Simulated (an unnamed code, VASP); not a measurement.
# Cross-check of BiBrO between VASP and the unnamed code, part 2 of 2

Aim: how closely do two programs agree when they are given the same cell, functional and k mesh? The cell is taken from a series of runs on this material, whose earlier steps may have relaxed, scaled, displaced or heated it; both programs get it as it stands.

VASP 6.6.1 and the unnamed code.

So far. Step 2 (VASP: single point, LDA): The run ends at a pressure of -2.31 GPa, with forces up to 0.18 eV/Å.

### Step 3. The unnamed code: single point, LDA

Level of this step: the unnamed code beside VASP: Kohn-Sham DFT, plane waves, LDA (unnamed code).

Unnamed-code runs on PAW files that the input asks for by source.

The same cell, functional (in two slightly different forms), mesh and smearing now go to the unnamed code, which takes its cutoff from its data sets.

File input.yaml:

```yaml
crystal:
  lattice:
    - [3.916, 0.0, 0.0]
    - [0.0, 3.916, 0.0]
    - [0.0, 0.0, 8.077]
  atoms:
    - { symbol: Bi, position: [0.0, 0.5, 0.154] }
    - { symbol: Bi, position: [0.5, 0.0, 0.846] }
    - { symbol: Br, position: [0.0, 0.5, 0.653] }
    - { symbol: Br, position: [0.5, 0.0, 0.347] }
    - { symbol: O, position: [0.0, 0.0, 0.0] }
    - { symbol: O, position: [0.5, 0.5, 0.0] }
kpoints:
  mp_grid: { grid: [6, 6, 4] }
scf:
  occupations: { method: fermi_dirac, width: 0.02 }
  n_extra_bands: 8
hamiltonian:
  xc: lda
  pseudopotentials: { kind: paw, source: dft }
output:
  forces: true
  core_levels:
    shells: { Bi: ["4f"], Br: ["3d"] }
    counted_from: conduction_bottom
    add_spin: false
```

Command:

```bash
$ dft run input.yaml --threads 4 --pin off --max-ram 8192MiB --backend cpu --events-out ev --progress --plain --runs-dir out
```

Numbers of over 12 decimals in the logs are rounded to 6 here.

Log:

```text
scf.n_extra_bands = 8 over 46 filled bands (N_el = 92.0): the run solves 54 bands
Engine: dft, aarch64-unknown-linux-gnu
Pseudopotentials: kind: paw
Pseudopotential: Bi, paw, valence charge 23, recommended cutoff 500 eV (normal), Bi.paw
Pseudopotential: Br, paw, valence charge 17, recommended cutoff 680 eV (normal), Br.paw
Pseudopotential: O, paw, valence charge 6, recommended cutoff 930 eV (normal), O.paw
Functional definition: SPW92
  exchange = slater_x
  correlation = pw_c
Crystal: 6 atoms, lattice volume = 123.861 Å³
Basis set: ecut = 930 eV, 7965 PW (Γ)
Bands: 54, of which v1, the nominal top of the filled ones, is band 46 counted from 1 (45 counted from 0)
Symmetry: 16 space group operations
Space group: P4/nmm (ITA 129), of the structure as read, at distance tolerance 5.0e-5 Å
k-points: 30 of 144
Non-local potential: Bi, projectors of the file, l = 0: 3, l = 1: 3, l = 2: 3, l = 3: 2
Non-local potential: Br, projectors of the file, l = 0: 2, l = 1: 2, l = 2: 3, l = 3: 1
Non-local potential: O, projectors of the file, l = 0: 2, l = 1: 2, l = 2: 1
PAW form: soft (Blöchl's): semilocal exchange-correlation on the pseudo side does not see the compensation charge
PAW frozen core: Bi, regenerated for the run's functional, and the local potential with it (the file was generated under x = pbe(κ = 0.804, μ = 0.219515), c = pbe(β = 0.066725))
PAW frozen core: Br, regenerated for the run's functional, and the local potential with it (the file was generated under x = pbe(κ = 0.804, μ = 0.219515), c = pbe(β = 0.066725))
PAW frozen core: O, regenerated for the run's functional, and the local potential with it (the file was generated under x = pbe(κ = 0.804, μ = 0.219515), c = pbe(β = 0.066725))
PAW one-centre angular grid: Bi, 590 points (default); XC on 64 Gauss nodes
PAW one-centre angular grid: Br, 590 points (default); XC on 64 Gauss nodes
PAW one-centre angular grid: O, 110 points (default); XC on 64 Gauss nodes
Initial density: superposition of atomic densities (chi_scale 0.1, normalization cell, long waves kept (reshape's long-wave potential 0.33 eV rms))
Initial wavefunctions: pseudopotential atomic-orbital guess
Functional: x = slater, c = lda
SCF iter   1: F=—  HF=-44730.853257 eV  |F-HF|=—  |Δ(HF+E_count)|=         —  Δρ=6.83e-2  dr2=1.29e1  ethr=3.10e-3  ⟨swp⟩=6.8  Hψ=5876  notcnv=0
preconditioner: auto → Resta (q_TF=auto, 2.596 Å⁻¹)  ε∞=4.1  [insulator: Δε(μ)=0.734 eV  Ē_g=11.381 eV  σ=0.020 eV  W_gap=1.00  n_scr=38 (ndim 8)  ℏωp=20.0 eV  f_vac=0.041  D(μ)=0.00/eV (n_scr^D=0)  ε∞_Penn≈4.1]
SCF iter   2: F=—  HF=-44728.160872 eV  |F-HF|=—  |Δ(HF+E_count)|=    2.69e0  Δρ=3.48e-2  dr2=1.18e0  ethr=3.10e-3  ⟨swp⟩=3.0  Hψ=3095  notcnv=0  defer=57
SCF iter   3: F=—  HF=-44727.844232 eV  |F-HF|=—  |Δ(HF+E_count)|=   3.17e-1  Δρ=1.64e-2  dr2=3.23e-1  ethr=1.28e-3  ⟨swp⟩=2.9  Hψ=3089  notcnv=0  defer=66
SCF iter   4: F=—  HF=-44727.772760 eV  |F-HF|=—  |Δ(HF+E_count)|=   7.15e-2  Δρ=7.88e-3  dr2=3.87e-2  ethr=3.51e-4  ⟨swp⟩=3.0  Hψ=2440  notcnv=0  defer=66
SCF iter   5: F=—  HF=-44727.768777 eV  |F-HF|=—  |Δ(HF+E_count)|=   3.98e-3  Δρ=1.83e-3  dr2=3.64e-3  ethr=4.20e-5  ⟨swp⟩=2.2  Hψ=2854  notcnv=0  defer=66
SCF iter   6: F=—  HF=-44727.768115 eV  |F-HF|=—  |Δ(HF+E_count)|=   6.62e-4  Δρ=4.12e-4  dr2=2.18e-4  ethr=3.96e-6  ⟨swp⟩=3.0  Hψ=2934  notcnv=0  defer=66
SCF iter   7: F=—  HF=-44727.768118 eV  |F-HF|=—  |Δ(HF+E_count)|=   3.51e-6  Δρ=1.27e-4  dr2=1.85e-5  ethr=2.37e-7  ⟨swp⟩=2.0  Hψ=2656  notcnv=0  defer=66
SCF iter   8: F=—  HF=-44727.768172 eV  |F-HF|=—  |Δ(HF+E_count)|=   5.37e-5  Δρ=3.15e-5  dr2=1.57e-6  ethr=2.01e-8  ⟨swp⟩=2.0  Hψ=2694  notcnv=0  defer=66
SCF iter   9: F=-44727.768172 eV  HF=-44727.768172 eV  |F-HF|=5.55e-9  |Δ(HF+E_count)|=   1.19e-7  Δρ=7.20e-6  dr2=6.33e-8  ethr=1.09e-10  ⟨swp⟩=11.5  Hψ=8090  notcnv=0
SCF 1 converged in 9 iterations: F = -44727.768172 eV  dr2 = 6.33e-8
  greatest PAW one-centre occupation: 1.000 electrons in one spin orbital (limit 2), on the Bi atom at site 1 (counted from 0), in its partial waves of l = 0
── core hole 1/2: 4f of Bi 0 ──
── 4f of Bi 0: 159.597 eV over the cell without the hole, in 9 iterations ──
── core hole 2/2: 3d of Br 2 ──
── 3d of Br 2: 69.422 eV over the cell without the hole, in 13 iterations ──
SCF converged after 9 iterations
Free energy (F): -44727.768172 eV
Harris-Foulkes:  -44727.768172 eV  (|F-HF|=5.55e-9)
Internal energy: -44727.768172 eV  (E = F + TS)
E sigma→0 (E₀):  -44727.768172 eV
Fermi energy:    10.234243 eV
--- Per-component energies (eV) ---
  E_band       = -2681.517169
  E_kinetic    = 2089.090704
  E_local      = -18569.329601  (includes V_loc(G=0)·N_el)
  E_nonlocal   = 1608.238608
  E_hartree    = 6777.888576
  E_xc         = -1996.528634
  E_vxc        = -1068.143827  (∫ρ·V_xc dr)
  E_paw        = -23410.283341  (= ΣΔE_a)
  E_vpaw       = -297.151150  (= ΣTr[D̂ρ^β])
  E_aug_tail   = -0.000028  (compensation charges beyond the density's cutoff)
  E_ewald      = -11233.097617
  E_core_change = 6.253163  (= ΣΔE_core)
  E_smearing   = -0.000000  (= −TS)
  E_closure    = -0.000000  (closes the sum)
  Σ components = -44727.768172   (vs F -44727.768172, Δ=0.00e0)
--- Forces (eV/Å), atoms counted from 1 ---
  atom   1  Bi     0.00000000     0.00000000    -0.05194540
  atom   2  Bi    -0.00000000     0.00000000     0.05194540
  atom   3  Br    -0.00000000     0.00000000     0.19087970
  atom   4  Br     0.00000000     0.00000000    -0.19087970
  atom   5  O      0.00000000     0.00000000    -0.00000000
  atom   6  O     -0.00000000     0.00000000     0.00000000
  max |Σ_I F_I| component: 0.00e0 eV/Å
--- Band table (eV; the first three rows and the last of 30) ---
  k-point 0: bands = [... 42 lower, 8.1576, 8.4274, 8.4274, 8.4934, 11.4561, 12.3661, 14.0408, 14.0408, ... 4 higher]
  k-point 1: bands = [... 42 lower, 8.1274, 8.6156, 8.6156, 8.7707, 11.3272, 11.9957, 13.9515, 13.9515, ... 4 higher]
  k-point 2: bands = [... 42 lower, 8.2281, 8.7420, 8.7420, 9.0458, 11.2675, 11.5472, 13.8654, 13.8654, ... 4 higher]
  k-point 29: bands = [... 42 lower, 8.0721, 8.0721, 8.1554, 8.1554, 13.1510, 13.1510, 14.4231, 14.4231, ... 4 higher]
--- Core levels from the conduction bottom, as differences alone (as output.core_levels.counted_from types it; a hole's nearest image at 3.9 Å) ---
  the holes have no spin, as output.core_levels.add_spin types it
  atom         alike  shell      binding/eV   shift/eV difference/eV images/eV   SCF
  Bi 0             2     4f               –     +0.000       159.597         –     9
  Br 2             2     3d               –     +0.000        69.422         –    13
  the dataset of Bi with a 4f hole: scattering error 0.007 eV; free atom: Dirac core, large and small components
  the two lines of Bi's 4f: 4f5/2 +3.001 eV and 4f7/2 -2.251 eV off its levels, 3 : 4 in strength
  the dataset of Br with a 3d hole: scattering error 0.001 eV; free atom: Dirac core, large and small components
  the two lines of Br's 3d: 3d3/2 +0.616 eV and 3d5/2 -0.411 eV off its levels, 2 : 3 in strength
```

Elapsed: 48 s, on 4 threads of Arm Neoverse V2, shared host; peak memory 1.1 GiB.

The column dr2 measures how far the density is from self-consistency, as an energy; F and HF (Harris–Foulkes) agree once it is small.

### Step 4. Differences

Known differences besides the potentials themselves: the two LDA forms differ slightly; the data sets hold 92 valence electrons in the unnamed code (on PAW files that the input asks for by source) and 56 in VASP; the cutoff is 930 eV in the unnamed code and 520 eV in VASP; VASP's log shows a relativistic correction to its local exchange, the unnamed code's none. Total energies have different zeros and are not compared.

Both answers:

```tsv
quantity	unnamed code	VASP	difference
gap on the k mesh (eV)	2.117	2.095	+0.023
```

Forces (eV/Å; atoms numbered as in POSCAR):

```tsv
atom	unnamed code x, y, z	VASP x, y, z
Bi1	0.000, 0.000, -0.052	0.000, 0.000, 0.021
Bi2	0.000, 0.000, 0.052	0.000, 0.000, -0.021
Br3	0.000, 0.000, 0.191	0.000, 0.000, 0.184
Br4	0.000, 0.000, -0.191	0.000, 0.000, -0.184
O5	0.000, 0.000, 0.000	0.000, 0.000, 0.000
O6	0.000, 0.000, 0.000	0.000, 0.000, 0.000
```

The forces differ by 24 meV/Å r.m.s., which is 39.4 % of the r.m.s. force of 0.062 eV/Å (both taken over all components). A gap on the mesh is an upper bound, since the band edges may lie between its points; neither run holds spin-orbit coupling, which can move the band edges of a compound of Bi.

### Step 5. Outcome

```json
{
 "r.m.s. force difference (single point, LDA)": "24 meV/Å"
}
```

In words: The r.m.s. force difference is 24 meV/Å (single point, LDA), beyond the 12 meV/Å picked in this series as the mark of a large difference. The data sets hold unlike numbers of valence electrons (92 in the unnamed code and 56 in VASP), so part of the differences may come from the potentials. What causes the difference of the single point, LDA pair stays open here. How closely two codes agree says nothing of how well the functional describes the real material.

[Lines on the potential files, build, host, timing and source positions are cut from VASP's logs without a mark.]

[Logs are printed without paths, hosts, clocks, repeated set-up lines and the standing remarks that a program may print on its own settings, such as how far it seeks lower states.]

[Hosts, paths, dates, database ids (printed as entryN), source tags and the programs' standing remarks are cut or masked in the printed files.]

[VASP runs that did not converge can be left out without a line of their own.]
